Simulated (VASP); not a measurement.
**RbMgF₃ in VASP 6.6.1, single-point calculation**

INCAR

```
LCHARG = .FALSE.
SIGMA = 0.02
MAGMOM = 2 -2 2 2 -2
LWAVE = .FALSE.
NSW = 0
EDIFF = 1E-7
ISIF = 2
LREAL = .FALSE.
LASPH = .TRUE.
ENCUT = 520
ISPIN = 2
IBRION = -1
PREC = Accurate
NBANDS = 24
ISMEAR = -1
NELM = 71
GGA = PE
```

KPOINTS

```
KPOINTS created by Atomic Simulation Environment
0
Gamma
6 6 6
0 0 0
```

POSCAR

```
Rb Mg F
 1.0000000000000000
     4.0593820841000001    0.0000000000000000    0.0000000000000000
     0.0000000000000000    4.2461136599999998    0.0000000000000000
     0.0000000000000000    0.0000000000000000    4.0593820841000001
 Rb  Mg  F
   1   1   3
Cartesian
  0.0000000000000000  0.0000000000000000  0.0000000000000000
  2.0296910420500001  2.1230568299999999  2.0296910420500001
  0.0000000000000000  2.1230568299999999  2.0296910420500001
  2.0296910420500001  0.0000000000000000  2.0296910420500001
  2.0296910420500001  2.1230568299999999  0.0000000000000000
```

The recommended PBE PAW datasets give the neutral cell 32 valence electrons.

Command

```
mpirun -np 1 vasp_std
```

OSZICAR

```
N       E                     dE             d eps       ncg     rms          rms(c)
DAV:   1     0.183840799377E+03    0.18384E+03   -0.17555E+04  6152   0.127E+03
DAV:   2    -0.118564480833E+02   -0.19570E+03   -0.18844E+03  8024   0.280E+02
DAV:   3    -0.208194336223E+02   -0.89630E+01   -0.89271E+01  7960   0.590E+01
DAV:   4    -0.210208254106E+02   -0.20139E+00   -0.20136E+00  8184   0.768E+00
DAV:   5    -0.210245506515E+02   -0.37252E-02   -0.37252E-02  8272   0.757E-01    0.263E+01
DAV:   6    -0.236383863565E+02   -0.26138E+01   -0.98536E+00  7112   0.277E+01    0.740E+00
DAV:   7    -0.241021240778E+02   -0.46374E+00   -0.14507E+00  6504   0.825E+00    0.273E+00
DAV:   8    -0.241058806473E+02   -0.37566E-02   -0.62774E-02  7920   0.207E+00    0.148E+00
DAV:   9    -0.241083090078E+02   -0.24284E-02   -0.24230E-02  7240   0.146E+00    0.587E-01
DAV:  10    -0.241108631852E+02   -0.25542E-02   -0.32481E-03  7432   0.497E-01    0.129E-01
DAV:  11    -0.241111723828E+02   -0.30920E-03   -0.52258E-04  7304   0.193E-01    0.736E-02
DAV:  12    -0.241112641405E+02   -0.91758E-04   -0.52182E-05  7272   0.669E-02    0.350E-02
DAV:  13    -0.241113136453E+02   -0.49505E-04   -0.42308E-05  7128   0.595E-02    0.137E-02
DAV:  14    -0.241113216230E+02   -0.79777E-05   -0.64582E-06  7416   0.229E-02    0.409E-03
DAV:  15    -0.241113219609E+02   -0.33789E-06   -0.19086E-06  7464   0.136E-02    0.178E-03
DAV:  16    -0.241113221456E+02   -0.18462E-06   -0.40933E-07  6920   0.525E-03    0.125E-03
DAV:  17    -0.241113221326E+02    0.13009E-07   -0.45909E-08  5440   0.228E-03
   1 F= -.24111322E+02 E0= -.24111322E+02  d E =-.421927E-12  mag=     0.0000
```

It converged. Results: pressure 0.3 GPa; magnetic moment of the cell 0.00 μB.

On sound settings PBE gives a gap of 6.94 eV on its mesh and a pressure of 0.3 GPa for the intended cell.

The run took about 2.5 min on one core of a shared host (Intel Xeon Platinum 8488C) and held 0.31 GiB at most.
